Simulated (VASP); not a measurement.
# BaFeO3 (Pm-3m) in VASP: single point with PBEsol

Aim: the single point of BaFeO3 with PBEsol.

Program: VASP 6.6.1. These are calculated values, not measurements. Logs are shortened: lines on timing, memory, paths and dates and some standing lists are left out, and cuts for length are marked.

### Step 1. The crystal as given

Symmetry: Pm-3m, No. 221, cubic system. The conventional cell has a = 4.020 Å, b = 4.020 Å, c = 4.020 Å, α = 90.00°, β = 90.00°, γ = 90.00°. Ba (site symmetry m-3m) is surrounded by 12 O at 2.84 Å. Around Fe (site symmetry m-3m) lie 6 O at 2.01 Å. O (site symmetry 4/mmm) is surrounded by 2 Fe at 2.01 Å.

### Step 2. Single point, PBEsol, collinear spin, typed start

The input, INCAR:

```
PREC     = Accurate       # precision mode
ENCUT    = 520            # plane-wave cutoff, eV
EDIFF    = 1E-6           # SCF threshold, eV
ISMEAR   = 0              # smearing method
SIGMA    = 0.1            # smearing width, eV
LREAL    = False          # projectors in reciprocal space
LASPH    = True           # aspherical terms in the spheres
NELM     = 150            # most SCF steps
ALGO     = Normal         # electronic algorithm
ISIF     = 2              # what is computed and relaxed
LWAVE    = False          # write WAVECAR
LCHARG   = True           # write CHGCAR
ISPIN    = 2              # spin polarisation
MAGMOM   = 0 4 0 0 0      # initial moments
LORBIT   = 11             # projections on sites
LMAXMIX  = 4              # l up to which the mixer works
GGA      = PS             # functional
LELF     = True           # ELF
LVHAR    = True         
NBANDS   = 30             # bands
```

The input, KPOINTS:

```
Automatic mesh
0
Gamma
  10 10 10
```

The input, POSCAR:

```
BaFeO3
1.0
    4.0200000000      0.0000000000      0.0000000000
    0.0000000000      4.0200000000      0.0000000000
    0.0000000000      0.0000000000      4.0200000000
Ba Fe O
1 1 3
Direct
    0.0000000000      0.0000000000      0.0000000000
    0.5000000000      0.5000000000      0.5000000000
    0.5000000000      0.5000000000      0.0000000000
    0.0000000000      0.5000000000      0.5000000000
    0.5000000000      0.0000000000      0.5000000000
```

Potentials or basis: VASP PAW PBE potentials, release 64 (Ba_sv, Fe, O).

Launch:

```
$ cat potpaw_PBE.64/Ba_sv/POTCAR potpaw_PBE.64/Fe/POTCAR potpaw_PBE.64/O/POTCAR > POTCAR
$ mpirun -np 1 vasp_std > vasp.out
```

OUTCAR:

```text
PREC = Accurate
   ENCUT = 520
   EDIFF = 1E-6
   ISMEAR = 0
   LREAL = False
   LASPH = True
   NELM = 150
   ISIF = 2
   ISPIN = 2
   LORBIT = 11
   GGA = PS

 ion  position               nearest neighbor table
   1  0.000  0.000  0.000-   3 2.84   4 2.84   5 2.84   4 2.84   5 2.84   3 2.84   4 2.84   4 2.84
                             3 2.84   5 2.84   5 2.84   3 2.84   2 3.48   2 3.48   2 3.48   2 3.48
   2  0.500  0.500  0.500-   3 2.01   4 2.01   5 2.01   3 2.01   5 2.01   4 2.01   1 3.48   1 3.48
                             1 3.48   1 3.48   1 3.48   1 3.48   1 3.48   1 3.48
   3  0.500  0.500  0.000-   2 2.01   2 2.01   1 2.84   1 2.84   1 2.84   1 2.84
   4  0.000  0.500  0.500-   2 2.01   2 2.01   1 2.84   1 2.84   1 2.84   1 2.84
   5  0.500  0.000  0.500-   2 2.01   2 2.01   1 2.84   1 2.84   1 2.84   1 2.84

  LATTYP: Found a simple cubic cell.
 ALAT       =     4.0200000000

  Lattice vectors:

 A1 = (   4.0200000000,   0.0000000000,   0.0000000000)
 A2 = (   0.0000000000,   4.0200000000,   0.0000000000)
 A3 = (   0.0000000000,   0.0000000000,   4.0200000000)

Analysis of symmetry for initial positions (statically):
=====================================================================
 Subroutine PRICEL returns:
 Original cell was already a primitive cell.

 Routine SETGRP: Setting up the symmetry group for a
 simple cubic supercell.

 Subroutine GETGRP returns: Found 48 space group operations
 (whereof 48 operations were pure point group operations)
 out of a pool of 48 trial point group operations.

The static configuration has the point symmetry O_h .

Analysis of symmetry for dynamics (positions and initial velocities):
=====================================================================
 Subroutine PRICEL returns:
 Original cell was already a primitive cell.

 Routine SETGRP: Setting up the symmetry group for a
 simple cubic supercell.

 Subroutine GETGRP returns: Found 48 space group operations
 (whereof 48 operations were pure point group operations)
 out of a pool of 48 trial point group operations.

The dynamic configuration has the point symmetry O_h .

Analysis of structural, dynamic, and magnetic symmetry:
=====================================================================
 Subroutine PRICEL returns:
 Original cell was already a primitive cell.

 Routine SETGRP: Setting up the symmetry group for a
 simple cubic supercell.

 Subroutine GETGRP returns: Found 48 space group operations
 (whereof 48 operations were pure point group operations)
 out of a pool of 48 trial point group operations.

The overall configuration has the point symmetry O_h .

 Subroutine INISYM returns: Found 48 space group operations
 (whereof 48 operations are pure point group operations),
 and found     1 'primitive' translations

----------------------------------------------------------------------------------------

                                     Primitive cell

  volume of cell :      64.9648

  direct lattice vectors                    reciprocal lattice vectors
     4.020000000  0.000000000  0.000000000     0.248756219  0.000000000  0.000000000
     0.000000000  4.020000000  0.000000000     0.000000000  0.248756219  0.000000000
     0.000000000  0.000000000  4.020000000     0.000000000  0.000000000  0.248756219

  length of vectors
     4.020000000  4.020000000  4.020000000     0.248756219  0.248756219  0.248756219

  position of ions in fractional coordinates (direct lattice)
     0.000000000  0.000000000  0.000000000
     0.500000000  0.500000000  0.500000000
     0.500000000  0.500000000  0.000000000
     0.000000000  0.500000000  0.500000000
     0.500000000  0.000000000  0.500000000

  ion indices of the primitive-cell ions
   primitive index   ion index
                 1           1
                 2           2
                 3           3
                 4           4
                 5           5

----------------------------------------------------------------------------------------

 KPOINTS: Automatic mesh

Automatic generation of k-mesh.
 Grid dimensions read from file:
 generate k-points for:   10   10   10

 Generating k-lattice:

  Cartesian coordinates                     Fractional coordinates (reciprocal lattice)
     0.024875622  0.000000000  0.000000000     0.100000000  0.000000000  0.000000000
     0.000000000  0.024875622  0.000000000     0.000000000  0.100000000  0.000000000
     0.000000000  0.000000000  0.024875622     0.000000000  0.000000000  0.100000000

  Length of vectors
     0.024875622  0.024875622  0.024875622

  Shift w.r.t. Gamma in fractional coordinates (k-lattice)
     0.000000000  0.000000000  0.000000000

 Subroutine IBZKPT returns following result:
 ===========================================

 Found     56 irreducible k-points:

 Following reciprocal coordinates:
            Coordinates               Weight
  0.000000  0.000000  0.000000      1.000000
  0.100000  0.000000  0.000000      6.000000
  0.200000  0.000000  0.000000      6.000000
  0.300000  0.000000  0.000000      6.000000
  0.400000  0.000000  0.000000      6.000000
  0.500000  0.000000  0.000000      3.000000
[... 16 lines left out ...]
  0.200000  0.100000  0.100000     24.000000
  0.300000  0.100000  0.100000     24.000000
 [... further k-points ...]
   k-points           NKPTS =     56   k-points in BZ     NKDIM =     56   number of bands    NBANDS=     30
   number of dos      NEDOS =    301   number of ions     NIONS =      5
   total plane-waves  NPLWV =  27000
   dimension x,y,z NGX =    30 NGY =   30 NGZ =   30
   dimension x,y,z NGXF=    60 NGYF=   60 NGZF=   60
   ions per type =               1   1   3
   NGX,Y,Z   is equivalent  to a cutoff of  12.41, 12.41, 12.41 a.u.
   NGXF,Y,Z  is equivalent  to a cutoff of  24.81, 24.81, 24.81 a.u.
 SYSTEM =  unknown system
   PREC   = accura    normal or accurate (medium, high low for compatibility)
   ISTART =      0    job   : 0-new  1-cont  2-samecut
   ICHARG =      2    charge: 1-file 2-atom 10-const
   ISPIN  =      2    spin polarized calculation?
   LNONCOLLINEAR =      F non collinear calculations
   LSORBIT =      F    spin-orbit coupling
   LASPH  =      T    aspherical Exc in radial PAW
   ENCUT  =  520.0 eV  38.22 Ry    6.18 a.u.   7.47  7.47  7.47*2*pi/ulx,y,z
   NELM   =    150;   NELMIN=  2; NELMDL= -5     # of ELM steps
   EDIFF  = 0.1E-05   stopping-criterion for ELM
   LREAL  =      F    real-space projection
   EDIFFG = 0.1E-04   stopping-criterion for IOM
   NSW    =      0    number of steps for IOM
   IBRION =     -1    ionic relax: 0-MD 1-quasi-New 2-CG
   NFREE  =      0    steps in history (QN), initial steepest desc. (CG)
   ISIF   =      2    stress and relaxation
   ISYM   =      2    0-nonsym 1-usesym 2-fastsym
   POTIM  = 0.5000    time-step for ionic-motion
   TEBEG  =    0.0;   TEEND  =   0.0 temperature during run
   PSTRESS=    0.0 pullay stress
   NELECT =      36.0000    total number of electrons
   NUPDOWN=      -1.0000    fix difference up-down
   EMIN   =  10.00;   EMAX   =-10.00  energy-range for DOS
   EFERMI =   0.00;   METHOD = LEGACY
   ISMEAR =     0;   SIGMA  =   0.10  broadening in eV -4-tet -1-fermi 0-gaus
   EFERMI_NEDOS =   21; number of points for ismear=-14 and -15
   IALGO  =     38    algorithm
   IMIX   =      4    mixing-type and parameters
     AMIX     =   0.40;   BMIX     =  1.00
     AMIX_MAG =   1.60;   BMIX_MAG =  1.00
  volume/ion in A,a.u.               =      12.99        87.68
  Fermi-wavevector in a.u.,A,eV,Ry     =   1.344672  2.541061 24.601267  1.808142
  Thomas-Fermi vector in A             =   2.472647
   LORBIT       =     11    0 simple, 1 ext, 2 COOP (PROOUT), +10 PAW based schemes
   GGA     = PS    functional components
   LHFCALC =     F    Hartree Fock is set to
   AEXX    =    0.0000 exact exchange contribution
   IVDW    =     0    specifies the selected vdW correction
   LEPSILON=     F    determine dielectric tensor
   LRPA    =     F    only Hartree local field effects (RPA)
 spin polarized calculation
 Gauss-broadening in eV      SIGMA  =   0.10
  energy-cutoff  :      520.00
  volume of cell :       64.96
 maximum number of plane-waves:      1775
 NGX is ok and might be reduce to    30
   NGX = 15   NGY = 15   NGZ = 15

 number of electron      35.9999989 magnetization       3.6469010

 Free energy of the ion-electron system (eV)
  ---------------------------------------------------
  ext. energy  EPLUGINS =         0.00000000
  ---------------------------------------------------
  free energy    TOTEN  =       -36.28359327 eV

  energy without entropy =      -36.27596788  energy(sigma->0) =      -36.27978057

 E-fermi :   2.6735     XC(G=0): -11.3341

 val. band max:        2.6610671887   @ k =   0.1000   0.1000   0.1000
 cond. band min:       2.6753801320   @ k =   0.3000   0.2000   0.2000
 fundamental gap:      0.0143129432
 Fermi energy:         2.6735485793

 spin component 1

 k-point     1 :       0.0000    0.0000    0.0000
  band No.  band energies     occupation
      1     -22.3738      1.00000
      2     -14.9658      1.00000
      3     -13.9604      1.00000
      4     -13.9604      1.00000
      5      -7.5622      1.00000
      6      -7.5622      1.00000
[... 781 lines left out ...]
     29      17.0820      0.00000
     30      17.4858      0.00000

 [... further k-points ...]

 spin component 2

 k-point     1 :       0.0000    0.0000    0.0000
  band No.  band energies     occupation
      1     -22.3565      1.00000
      2     -14.6813      1.00000
      3     -13.6337      1.00000
      4     -13.6337      1.00000
      5      -7.5333      1.00000
      6      -7.5333      1.00000
[... 781 lines left out ...]
     29      17.4613      0.00000
     30      17.8921      0.00000

 [... further k-points ...]
[... 5 lines left out ...]
  --------------------------------------------------------------------------------------
  -------------------------------------------------------------------------------------
  Total       -4.6276966     -4.6276966     -4.6276966      0.0000000     -0.0000000      0.0000000
  in kB     -114.1293383   -114.1293383   -114.1293383      0.0000000     -0.0000000      0.0000000
  external PRESSURE =    -114.1293383 kB  Pullay stress =       0.0000000 kB

 VOLUME and BASIS-vectors are now :
 -----------------------------------------------------------------------------
  energy-cutoff  :      520.00
  volume of cell :       64.96
      direct lattice vectors                 reciprocal lattice vectors
     4.020000000  0.000000000  0.000000000     0.248756219  0.000000000  0.000000000
     0.000000000  4.020000000  0.000000000     0.000000000  0.248756219  0.000000000
     0.000000000  0.000000000  4.020000000     0.000000000  0.000000000  0.248756219

 POSITION                                       TOTAL-FORCE (eV/Angst)
 -----------------------------------------------------------------------------------
      0.00000      0.00000      0.00000         0.000000      0.000000      0.000000
      2.01000      2.01000      2.01000         0.000000      0.000000      0.000000
      2.01000      2.01000      0.00000         0.000000      0.000000      0.000000
      0.00000      2.01000      2.01000         0.000000      0.000000      0.000000
      2.01000      0.00000      2.01000         0.000000      0.000000      0.000000
 -----------------------------------------------------------------------------------
    total drift:                                0.000000      0.000000     -0.000000

  FREE ENERGIE OF THE ION-ELECTRON SYSTEM (eV)
  ---------------------------------------------------
  free  energy   TOTEN  =       -36.2835932671 eV

  energy  without entropy=      -36.2759678822  energy(sigma->0) =      -36.27978057

 total charge

# of ion       s       p       d       tot
------------------------------------------
    1        2.000   5.626   0.311   7.937
    2        0.369   0.536   5.917   6.822
    3        1.563   3.351   0.000   4.914
    4        1.563   3.351   0.000   4.914
    5        1.563   3.351   0.000   4.914
--------------------------------------------------
tot          7.059  16.215   6.228  29.501

 magnetization (x)

# of ion       s       p       d       tot
------------------------------------------
    1        0.001   0.010   0.006   0.017
    2        0.019   0.014   2.958   2.992
    3        0.010   0.145   0.000   0.155
    4        0.010   0.145   0.000   0.155
    5        0.010   0.145   0.000   0.155
--------------------------------------------------
tot          0.050   0.458   2.964   3.472
```

It took 3.5 min on 1 thread of AMD EPYC 7R13 (Zen 3), shared host; peak memory 0.28 GiB.

Results:

```
Free energy                                           : -36.2836 eV
Pressure                                              : -11.4 GPa
Band gap on the k mesh                                : none (metal or under the smearing width)
Net moment                                            : 3.65 μB per cell
Site moments                                          : Ba +0.02; Fe +2.99; O +0.15 μB
Valence electrons inside the program's atomic spheres : Ba 7.94; Fe 6.82; O 4.91
```

Caveat: the PAW data sets were made with another functional, which shifts forces and pressure a little; a cell with one magnetic atom can't hold antiferromagnetic order, which such compounds often take; semilocal functionals often make such compounds metallic where correlation or magnetic order opens a gap, which also shifts bond lengths.
